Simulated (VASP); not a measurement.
**BN: gap against volume and shear**

How do the gap and the pressure of BN answer to a change of volume or shape? All runs use LDA. Left out of this account: 1 further run (self-consistent run: a reference on another mesh). The start is a cell from a database of measured crystal structures.

Main program and level: VASP 6.6.1; LDA; plane waves and PAW (B, N).

Most raw output is cut from this account.

## 1. The structure

It takes space group P6_3/mmc (No. 194, hexagonal). The conventional cell has a = 2.504 Å, b = 2.504 Å, c = 6.661 Å, α = 90.00°, β = 90.00°, γ = 120.00°. Nearest to B lie 3 N at 1.45 Å. N has 3 B at 1.45 Å nearest. Farther neighbours and most contacts between anions are not listed.

## 2. Bands, cell as listed

Levels along the symmetry lines show where the bands peak and cross; KPOINTS_OPT computes them in the converged potential. LDA, the lowest rung, knows the local density alone.

The input, INCAR:

```
SYSTEM = BN
PREC = Accurate
ENCUT = 520
EDIFF = 1E-06
NELM = 100
ISMEAR = -1
SIGMA = 0.05
LREAL = .FALSE.
ALGO = Normal
GGA = CA
NBANDS = 22
LORBIT = 11
LWAVE = .FALSE.
LCHARG = .FALSE.
KPAR = 4
```

The input, POSCAR:

```
BN
1.0
    2.5039900000      0.0000000000      0.0000000000
   -1.2519950000      2.1685189508      0.0000000000
    0.0000000000      0.0000000000      6.6612000000
B N
2 2
Direct
    0.3333333333      0.6666666667      0.2500000000
    0.6666666667      0.3333333333      0.7500000000
    0.3333333333      0.6666666667      0.7500000000
    0.6666666667      0.3333333333      0.2500000000
```

The input, KPOINTS:

```
Automatic mesh
0
Gamma
11 11 4
0 0 0
```

The input, KPOINTS_OPT:

```
Line mode
16
Line-mode
Reciprocal
  0.00000000   0.00000000   0.00000000 GAMMA
  0.50000000   0.00000000   0.00000000 M

  0.50000000   0.00000000   0.00000000 M
  0.33333333   0.33333333   0.00000000 K

  0.33333333   0.33333333   0.00000000 K
  0.00000000   0.00000000   0.00000000 GAMMA

  0.00000000   0.00000000   0.00000000 GAMMA
  0.00000000   0.00000000   0.50000000 A

  0.00000000   0.00000000   0.50000000 A
  0.50000000   0.00000000   0.50000000 L

  0.50000000   0.00000000   0.50000000 L
  0.33333333   0.33333333   0.50000000 H

  0.33333333   0.33333333   0.50000000 H
  0.00000000   0.00000000   0.50000000 A

  0.50000000   0.00000000   0.50000000 L
  0.50000000   0.00000000   0.00000000 M

  0.33333333   0.33333333   0.00000000 K
  0.33333333   0.33333333   0.50000000 H
```

The projector-augmented-wave data sets are B and N (LDA family, release 64).

Run with:

```console
mpirun -np 4 vasp_std
```

Elapsed: 9.4 s, on 4 MPI ranks of Intel Xeon 6975P-C (Granite Rapids), shared host; peak memory 0.67 GiB; 34 s of CPU time.

At this level the cell is under a tension of 4.2 GPa, so at these settings it is away from equilibrium.

Numbers from this step:

```yaml
scf_cycles: 13
electrons: 16
bands: 22
irreducible_k_points: 48
symmetry_operations: 24
free_energy_toten: -38.57 eV
fermi_energy: 3.224 eV
pressure: -4.152 GPa
metallic: no
least_gap_on_mesh_and_path: 4.040 eV
least_direct_gap_on_mesh_and_path: 4.497 eV
valence_top_at_k: 0.3111, 0.3111, 0
conduction_bottom_at_k: 0.5, 0, 0
least_direct_gap_at_k: 0.3333, 0.3333, 0.5
```

The electronic bands at the labelled points (eV, zero at the valence-band top; v1 is the highest filled band, c1 the lowest empty one):

```tsv
point	v4	v3	v2	v1	c1	c2	c3	c4
Γ	-1.38	-1.38	-1.35	-1.35	4.88	9.95	11.39	11.39
0.53 of the way	-4.49	-3.15	-3.10	-2.54	6.92	8.25	8.79	10.41
M	-4.20	-4.13	-1.51	-0.48	4.04	5.47	9.42	9.90
0.53 of the way	-5.67	-5.59	-1.01	-0.18	4.33	5.27	11.20	12.04
K	-7.09	-7.09	-0.13	-0.13	4.68	4.68	10.34	12.95
0.47 of the way	-4.24	-4.18	-3.90	-2.04	7.69	7.83	7.91	12.18
Γ	-1.38	-1.38	-1.35	-1.35	4.88	9.95	11.39	11.39
0.47 of the way	-1.38	-1.38	-1.35	-1.35	5.50	9.18	11.40	11.40
A	-1.36	-1.36	-1.36	-1.36	7.28	7.28	11.45	11.45
0.47 of the way	-3.98	-3.98	-2.84	-2.84	7.97	7.97	10.34	10.34
L	-4.17	-4.17	-0.98	-0.98	4.52	4.52	9.86	9.86
0.47 of the way	-5.35	-5.35	-0.64	-0.64	4.59	4.59	11.58	11.58
H	-7.10	-7.10	-0.04	-0.04	4.46	4.46	11.56	11.56
0.47 of the way	-4.22	-4.22	-3.04	-3.04	7.51	7.51	10.64	10.64
A	-1.36	-1.36	-1.36	-1.36	7.28	7.28	11.45	11.45
jump to L	-4.17	-4.17	-0.98	-0.98	4.52	4.52	9.86	9.86
0.47 of the way	-4.19	-4.15	-1.33	-0.63	4.15	5.10	9.63	9.91
M	-4.20	-4.13	-1.51	-0.48	4.04	5.47	9.42	9.90
jump to K	-7.09	-7.09	-0.13	-0.13	4.68	4.68	10.34	12.95
0.47 of the way	-7.09	-7.09	-0.09	-0.09	4.58	4.58	10.62	12.88
H	-7.10	-7.10	-0.04	-0.04	4.46	4.46	11.56	11.56
```

Of the projections kept (B, N), the largest for each band there; the rest of the weight can lie on other orbitals:

```tsv
point	v4	v3	v2	v1	c1	c2	c3	c4
Γ	N 0.69	N 0.69	N 0.70	N 0.70	N 1.00	N 0.97	B 0.82	B 0.82
M	N 0.59	N 0.59	N 0.82	N 0.92	B 0.99	B 0.72	B 0.52	B 0.71
K	B 0.53	B 0.53	N 0.98	N 0.98	B 0.94	B 0.94	-	N 0.80
Γ	N 0.69	N 0.69	N 0.70	N 0.70	N 1.00	N 0.97	B 0.82	B 0.82
A	N 0.69	N 0.69	N 0.69	N 0.69	N 0.97	N 0.97	B 0.82	B 0.82
L	N 0.59	N 0.59	N 0.87	N 0.87	B 0.85	B 0.85	B 0.66	B 0.66
```

The gap is 4.04 eV, indirect.

## 3. Bands, volume times 1.04

The cell is expanded evenly, with fractional positions held.

INCAR is that of step 2.

The input, POSCAR:

```
BN
1.0
    2.5369410156      0.0000000000      0.0000000000
   -1.2684705078      2.1970553674      0.0000000000
    0.0000000000      0.0000000000      6.7488574207
B N
2 2
Direct
    0.3333333333      0.6666666667      0.2500000000
    0.6666666667      0.3333333333      0.7500000000
    0.3333333333      0.6666666667      0.7500000000
    0.6666666667      0.3333333333      0.2500000000
```

KPOINTS is that of step 2.

KPOINTS_OPT is that of step 2.

Run with:

```console
mpirun -np 4 vasp_std
```

Wall time 9.6 s (4 MPI ranks); peak memory 0.64 GiB; 35 s of CPU time.

This step gave:

* free energy (TOTEN): -38.50 eV
* Fermi energy: 2.891 eV
* pressure: -12.78 GPa
* least gap on mesh and path: 4.000 eV
* least direct gap on mesh and path: 4.405 eV

Electronic bands along the path, in eV, zero at the valence-band top; v1 is the highest filled band, c1 the lowest empty one:

```tsv
point	v4	v3	v2	v1	c1	c2	c3	c4
Γ	-1.42	-1.42	-1.39	-1.39	4.80	9.67	11.07	11.07
0.47 of the way	-4.66	-2.85	-2.80	-2.80	6.40	8.57	9.21	10.17
M	-4.14	-4.08	-1.44	-0.46	4.00	5.33	9.07	9.49
0.47 of the way	-5.31	-5.24	-1.07	-0.23	4.21	5.19	10.54	11.24
K	-7.04	-7.04	-0.12	-0.12	4.57	4.57	10.27	12.62
0.47 of the way	-4.19	-4.14	-3.73	-1.97	7.57	7.61	7.67	11.84
Γ	-1.42	-1.42	-1.39	-1.39	4.80	9.67	11.07	11.07
0.53 of the way	-1.42	-1.42	-1.40	-1.40	5.57	8.71	11.09	11.09
A	-1.41	-1.41	-1.41	-1.41	7.09	7.09	11.13	11.13
0.47 of the way	-3.83	-3.83	-2.83	-2.83	7.77	7.77	9.97	9.97
L	-4.11	-4.11	-0.93	-0.93	4.45	4.45	9.45	9.45
0.47 of the way	-5.27	-5.27	-0.62	-0.62	4.51	4.51	11.16	11.16
H	-7.05	-7.05	-0.04	-0.04	4.37	4.37	11.44	11.44
0.53 of the way	-3.66	-3.66	-3.40	-3.40	7.71	7.71	10.26	10.26
A	-1.41	-1.41	-1.41	-1.41	7.09	7.09	11.13	11.13
jump to L	-4.11	-4.11	-0.93	-0.93	4.45	4.45	9.45	9.45
0.53 of the way	-4.13	-4.08	-1.31	-0.58	4.07	5.06	9.22	9.50
M	-4.14	-4.08	-1.44	-0.46	4.00	5.33	9.07	9.49
jump to K	-7.04	-7.04	-0.12	-0.12	4.57	4.57	10.27	12.62
0.53 of the way	-7.05	-7.05	-0.07	-0.07	4.46	4.46	10.62	12.54
H	-7.05	-7.05	-0.04	-0.04	4.37	4.37	11.44	11.44
```

Of the projections kept (B, N), the largest for each band there; the rest of the weight can lie on other orbitals:

```tsv
point	v4	v3	v2	v1	c1	c2	c3	c4
Γ	N 0.70	N 0.70	N 0.70	N 0.70	N 0.99	N 0.97	B 0.82	B 0.82
M	N 0.59	N 0.59	N 0.82	N 0.92	B 0.98	B 0.72	B 0.54	B 0.71
K	B 0.53	B 0.53	N 0.99	N 0.99	B 0.95	B 0.95	-	N 0.79
Γ	N 0.70	N 0.70	N 0.70	N 0.70	N 0.99	N 0.97	B 0.82	B 0.82
A	N 0.70	N 0.70	N 0.70	N 0.70	N 0.96	N 0.96	B 0.81	B 0.81
L	N 0.59	N 0.59	N 0.87	N 0.87	B 0.85	B 0.85	B 0.67	B 0.67
```

The gap is 4.00 eV, indirect. That is -0.04 eV from the cell as listed. The pressure is -12.78 GPa.

## 4. Bands, volume times 1.08

INCAR is that of step 3.

The input, POSCAR:

```
BN
1.0
    2.5690576024      0.0000000000      0.0000000000
   -1.2845288012      2.2248691475      0.0000000000
    0.0000000000      0.0000000000      6.8342950656
B N
2 2
Direct
    0.3333333333      0.6666666667      0.2500000000
    0.6666666667      0.3333333333      0.7500000000
    0.3333333333      0.6666666667      0.7500000000
    0.6666666667      0.3333333333      0.2500000000
```

KPOINTS is that of step 3.

KPOINTS_OPT is that of step 3.

Run with:

```console
mpirun -np 4 vasp_std
```

The job ended after 10 s (4 MPI ranks; peak memory 0.65 GiB; 37 s of CPU time).

This step gave:

| Item | Value |
| --- | --- |
| free energy (TOTEN) | -38.35 eV |
| Fermi energy | 2.662 eV |
| pressure | -19.97 GPa |
| least gap on mesh and path | 3.958 eV |
| least direct gap on mesh and path | 4.316 eV |

Electronic bands along the path, in eV, zero at the valence-band top; v1 is the highest filled band, c1 the lowest empty one:

```tsv
point	v4	v3	v2	v1	c1	c2	c3	c4
Γ	-1.46	-1.46	-1.43	-1.43	4.72	9.41	10.77	10.77
0.47 of the way	-4.53	-2.84	-2.79	-2.71	6.29	8.32	8.93	9.80
M	-4.08	-4.02	-1.38	-0.45	3.96	5.21	8.72	9.11
0.47 of the way	-5.23	-5.17	-1.02	-0.23	4.15	5.06	10.21	10.83
K	-7.00	-7.00	-0.11	-0.11	4.47	4.47	10.20	12.31
0.47 of the way	-4.14	-4.09	-3.58	-1.91	7.40	7.44	7.45	11.51
Γ	-1.46	-1.46	-1.43	-1.43	4.72	9.41	10.77	10.77
0.47 of the way	-1.46	-1.46	-1.43	-1.43	5.29	8.65	10.78	10.78
A	-1.44	-1.44	-1.44	-1.44	6.90	6.90	10.82	10.82
0.53 of the way	-3.32	-3.32	-3.08	-3.08	7.41	7.41	9.33	9.33
L	-4.05	-4.05	-0.90	-0.90	4.39	4.39	9.07	9.07
0.47 of the way	-5.20	-5.20	-0.59	-0.59	4.43	4.43	10.75	10.75
H	-7.00	-7.00	-0.04	-0.04	4.28	4.28	11.32	11.32
0.47 of the way	-4.12	-4.12	-2.80	-2.80	7.11	7.11	10.07	10.07
A	-1.44	-1.44	-1.44	-1.44	6.90	6.90	10.82	10.82
jump to L	-4.05	-4.05	-0.90	-0.90	4.39	4.39	9.07	9.07
0.47 of the way	-4.07	-4.03	-1.22	-0.59	4.05	4.89	8.89	9.11
M	-4.08	-4.02	-1.38	-0.45	3.96	5.21	8.72	9.11
jump to K	-7.00	-7.00	-0.11	-0.11	4.47	4.47	10.20	12.31
0.47 of the way	-7.00	-7.00	-0.08	-0.08	4.38	4.38	10.46	12.51
H	-7.00	-7.00	-0.04	-0.04	4.28	4.28	11.32	11.32
```

Of the projections kept (B, N), the largest for each band there; the rest of the weight can lie on other orbitals:

```tsv
point	v4	v3	v2	v1	c1	c2	c3	c4
Γ	N 0.70	N 0.70	N 0.70	N 0.70	N 0.98	N 0.96	B 0.81	B 0.81
M	N 0.60	N 0.60	N 0.83	N 0.93	B 0.98	B 0.72	B 0.56	B 0.71
K	B 0.53	B 0.53	N 0.99	N 0.99	B 0.95	B 0.95	-	N 0.79
Γ	N 0.70	N 0.70	N 0.70	N 0.70	N 0.98	N 0.96	B 0.81	B 0.81
A	N 0.70	N 0.70	N 0.70	N 0.70	N 0.95	N 0.95	B 0.81	B 0.81
L	N 0.60	N 0.60	N 0.87	N 0.87	B 0.85	B 0.85	B 0.67	B 0.67
```

The gap is 3.96 eV, indirect. That is -0.08 eV from the cell as listed. The pressure is -19.97 GPa.

## 5. Bands, sheared, principal strains -2.5, -0.3, +2.9 %

The cell is sheared at fixed volume, which lowers its symmetry.

INCAR is that of step 4.

The input, POSCAR:

```
BN
1.0
    2.4859580000      0.0315870000     -0.0305300000
   -1.2156240000      2.2047630000      0.0106610000
   -0.0812170000     -0.0141430000      6.5543320000
B N
2 2
Direct
    0.3333333333      0.6666666667      0.2500000000
    0.6666666667      0.3333333333      0.7500000000
    0.3333333333      0.6666666667      0.7500000000
    0.6666666667      0.3333333333      0.2500000000
```

KPOINTS is that of step 4.

The input, KPOINTS_OPT:

```
Line mode
16
Line-mode
Reciprocal
  0.00000000   0.50000000   0.00000000 X
  0.00000000   0.00000000   0.00000000 GAMMA

  0.00000000   0.00000000   0.00000000 GAMMA
  0.00000000   0.00000000  -0.50000000 Y

  0.00000000   0.50000000  -0.50000000 L
  0.00000000   0.00000000   0.00000000 GAMMA

  0.00000000   0.00000000   0.00000000 GAMMA
 -0.50000000   0.00000000   0.50000000 Z

 -0.50000000   0.50000000   0.50000000 N
  0.00000000   0.00000000   0.00000000 GAMMA

  0.00000000   0.00000000   0.00000000 GAMMA
 -0.50000000   0.00000000   0.00000000 M

 -0.50000000   0.50000000   0.00000000 R
  0.00000000   0.00000000   0.00000000 GAMMA
```

Run with:

```console
mpirun -np 4 vasp_std
```

The job ended after 21 s (4 MPI ranks; peak memory 1.3 GiB).

The path and its labels are those of the sheared lattice, so a letter need not mean the same point as in the unstrained cell.

This step gave:

```yaml
irreducible_k_points: 243
symmetry_operations: 2
free_energy_toten: -38.47 eV
fermi_energy: 3.229 eV
pressure: -9.414 GPa
least_gap_on_mesh_and_path: 3.840 eV
least_direct_gap_on_mesh_and_path: 4.388 eV
valence_top_at_k: 0.3636, 0.3636, 0.25
conduction_bottom_at_k: 0, 0.5, 0
least_direct_gap_at_k: -0.5, 0.5, 0
```

Electronic bands along the path, in eV, zero at the valence-band top; v1 is the highest filled band, c1 the lowest empty one:

```tsv
point	v4	v3	v2	v1	c1	c2	c3	c4
X	-3.86	-3.79	-1.76	-0.57	3.84	5.52	9.60	10.28
0.47 of the way	-4.55	-2.91	-2.85	-2.42	7.00	7.96	8.64	10.67
Γ	-1.50	-1.45	-1.33	-1.29	4.98	10.05	10.57	10.86
0.47 of the way	-1.49	-1.45	-1.33	-1.29	5.63	9.28	10.67	10.84
Y	-1.47	-1.47	-1.31	-1.31	7.42	7.42	10.77	10.77
jump to L	-3.83	-3.83	-1.15	-1.14	4.39	4.42	10.20	10.20
0.47 of the way	-4.25	-2.90	-2.86	-2.83	7.28	8.03	8.99	10.66
Γ	-1.50	-1.45	-1.33	-1.29	4.98	10.05	10.57	10.86
0.47 of the way	-4.61	-3.01	-2.82	-2.77	6.97	8.60	9.51	10.38
Z	-4.06	-4.06	-1.04	-0.95	4.34	4.58	9.73	9.74
jump to N	-4.48	-4.48	-0.78	-0.70	4.43	4.64	8.90	8.91
0.53 of the way	-4.47	-3.09	-3.04	-2.95	6.94	8.66	9.50	9.75
Γ	-1.50	-1.45	-1.33	-1.29	4.98	10.05	10.57	10.86
0.47 of the way	-4.68	-2.83	-2.76	-2.72	6.58	8.74	9.31	10.36
M	-4.10	-4.02	-1.59	-0.45	3.95	5.49	9.31	9.75
jump to R	-4.52	-4.43	-1.30	-0.25	4.14	5.44	8.68	8.86
0.53 of the way	-4.50	-3.10	-3.03	-2.66	6.54	8.86	9.34	9.70
Γ	-1.50	-1.45	-1.33	-1.29	4.98	10.05	10.57	10.86
```

Of the projections kept (B, N), the largest for each band there; the rest of the weight can lie on other orbitals:

```tsv
point	v4	v3	v2	v1	c1	c2	c3	c4
X	N 0.60	N 0.60	N 0.80	N 0.92	B 0.99	B 0.69	N 0.54	B 0.70
Γ	N 0.70	N 0.70	N 0.69	N 0.69	N 0.99	N 0.95	B 0.75	B 0.81
Y	N 0.70	N 0.70	N 0.69	N 0.69	N 0.95	N 0.95	B 0.80	B 0.80
L	N 0.60	N 0.60	N 0.85	N 0.85	B 0.83	B 0.84	B 0.64	B 0.64
Γ	N 0.70	N 0.70	N 0.69	N 0.69	N 0.99	N 0.95	B 0.75	B 0.81
Z	N 0.59	N 0.59	N 0.87	N 0.86	B 0.83	B 0.86	B 0.66	B 0.66
```

Force by atom:

```tsv
atom	x (eV/Å)	y (eV/Å)	z (eV/Å)	size
B1	-0.304	0.310	0.004	0.434
B2	0.304	-0.310	-0.004	0.434
N3	-0.309	0.317	0.003	0.442
N4	0.309	-0.317	-0.003	0.442
```

The gap is 3.84 eV, indirect. The path differs from that of the listed cell and a band edge lies off the zone's corner points, so the two gaps may rest on unlike samples; on the common mesh the gap moves by -0.20 eV. The pressure is -9.41 GPa, and the symmetry operations fall from 24 to 2.

## 6. Bands, volume times 0.96

The cell is compressed evenly, with fractional positions held.

INCAR is that of step 5.

The input, POSCAR:

```
BN
1.0
    2.4701481488      0.0000000000      0.0000000000
   -1.2350740744      2.1392110480      0.0000000000
    0.0000000000      0.0000000000      6.5711727478
B N
2 2
Direct
    0.3333333333      0.6666666667      0.2500000000
    0.6666666667      0.3333333333      0.7500000000
    0.3333333333      0.6666666667      0.7500000000
    0.6666666667      0.3333333333      0.2500000000
```

KPOINTS is that of step 5.

The input, KPOINTS_OPT:

```
Line mode
16
Line-mode
Reciprocal
  0.00000000   0.00000000   0.00000000 GAMMA
  0.50000000   0.00000000   0.00000000 M

  0.50000000   0.00000000   0.00000000 M
  0.33333333   0.33333333   0.00000000 K

  0.33333333   0.33333333   0.00000000 K
  0.00000000   0.00000000   0.00000000 GAMMA

  0.00000000   0.00000000   0.00000000 GAMMA
  0.00000000   0.00000000   0.50000000 A

  0.00000000   0.00000000   0.50000000 A
  0.50000000   0.00000000   0.50000000 L

  0.50000000   0.00000000   0.50000000 L
  0.33333333   0.33333333   0.50000000 H

  0.33333333   0.33333333   0.50000000 H
  0.00000000   0.00000000   0.50000000 A

  0.50000000   0.00000000   0.50000000 L
  0.50000000   0.00000000   0.00000000 M

  0.33333333   0.33333333   0.00000000 K
  0.33333333   0.33333333   0.50000000 H
```

Run with:

```console
mpirun -np 4 vasp_std
```

Elapsed: 8.4 s, on 4 MPI ranks; peak memory 0.62 GiB; 31 s of CPU time.

Numbers from this step:

- irreducible k-points: 48
- symmetry operations: 24
- free energy (TOTEN): -38.56 eV
- Fermi energy: 3.604 eV
- pressure: 6.226 GPa
- least gap on mesh and path: 4.079 eV
- least direct gap on mesh and path: 4.571 eV
- valence top at k: 0.3111, 0.3111, 0
- conduction bottom at k: 0.5, 0, 0
- least direct gap at k: 0.5, 0, 0

The electronic bands at the labelled points (eV, zero at the valence-band top; v1 is the highest filled band, c1 the lowest empty one):

```tsv
point	v4	v3	v2	v1	c1	c2	c3	c4
Γ	-1.34	-1.34	-1.30	-1.30	4.95	10.25	11.73	11.73
0.53 of the way	-4.70	-3.18	-3.12	-2.63	7.04	8.50	9.07	10.82
M	-4.26	-4.19	-1.59	-0.49	4.08	5.61	9.80	10.34
0.53 of the way	-5.75	-5.67	-1.07	-0.18	4.40	5.41	11.54	12.21
K	-7.14	-7.14	-0.14	-0.14	4.79	4.79	10.41	13.28
0.47 of the way	-4.29	-4.23	-4.08	-2.12	7.81	8.06	8.16	12.55
Γ	-1.34	-1.34	-1.30	-1.30	4.95	10.25	11.73	11.73
0.47 of the way	-1.33	-1.33	-1.30	-1.30	5.61	9.46	11.74	11.74
A	-1.32	-1.32	-1.32	-1.32	7.47	7.47	11.79	11.79
0.47 of the way	-4.14	-4.14	-2.86	-2.86	8.19	8.19	10.72	10.72
L	-4.23	-4.23	-1.02	-1.02	4.59	4.59	10.29	10.29
0.53 of the way	-5.71	-5.71	-0.58	-0.58	4.68	4.68	12.40	12.40
H	-7.14	-7.14	-0.04	-0.04	4.55	4.55	11.68	11.68
0.53 of the way	-3.80	-3.80	-3.63	-3.63	8.14	8.14	10.90	10.90
A	-1.32	-1.32	-1.32	-1.32	7.47	7.47	11.79	11.79
jump to L	-4.23	-4.23	-1.02	-1.02	4.59	4.59	10.29	10.29
0.53 of the way	-4.26	-4.20	-1.44	-0.62	4.16	5.29	9.99	10.35
M	-4.26	-4.19	-1.59	-0.49	4.08	5.61	9.80	10.34
jump to K	-7.14	-7.14	-0.14	-0.14	4.79	4.79	10.41	13.28
0.47 of the way	-7.14	-7.14	-0.10	-0.10	4.68	4.68	10.70	13.08
H	-7.14	-7.14	-0.04	-0.04	4.55	4.55	11.68	11.68
```

Of the projections kept (B, N), the largest for each band there; the rest of the weight can lie on other orbitals:

```tsv
point	v4	v3	v2	v1	c1	c2	c3	c4
Γ	N 0.69	N 0.69	N 0.69	N 0.69	N 1.00	N 0.98	B 0.82	B 0.82
M	N 0.58	N 0.58	N 0.81	N 0.92	B 0.99	B 0.71	B 0.50	B 0.71
K	B 0.52	B 0.52	N 0.98	N 0.98	B 0.94	B 0.94	-	N 0.81
Γ	N 0.69	N 0.69	N 0.69	N 0.69	N 1.00	N 0.98	B 0.82	B 0.82
A	N 0.69	N 0.69	N 0.69	N 0.69	N 0.97	N 0.97	B 0.82	B 0.82
L	N 0.58	N 0.58	N 0.86	N 0.86	B 0.85	B 0.85	B 0.66	B 0.66
```

The gap is 4.08 eV, indirect. That is +0.04 eV from the cell as listed. The pressure is 6.23 GPa.

(Continued in part 2 of 2.)

[Lines on the potential files, build, host, timing and source positions are cut from VASP's logs without a mark.]

[Logs are printed without paths, hosts, clocks, repeated set-up lines and the standing remarks that a program may print on its own settings, such as how far it seeks lower states.]

[Hosts, paths, dates, database ids (printed as entryN), source tags and the programs' standing remarks are cut or masked in the printed files.]

[A measured line is paired with the nearest computed mode of its activity, which favours agreement.]

[In band tables of VASP the shares of atoms and orbitals are scaled to a sum of 1 inside the atoms' spheres.]
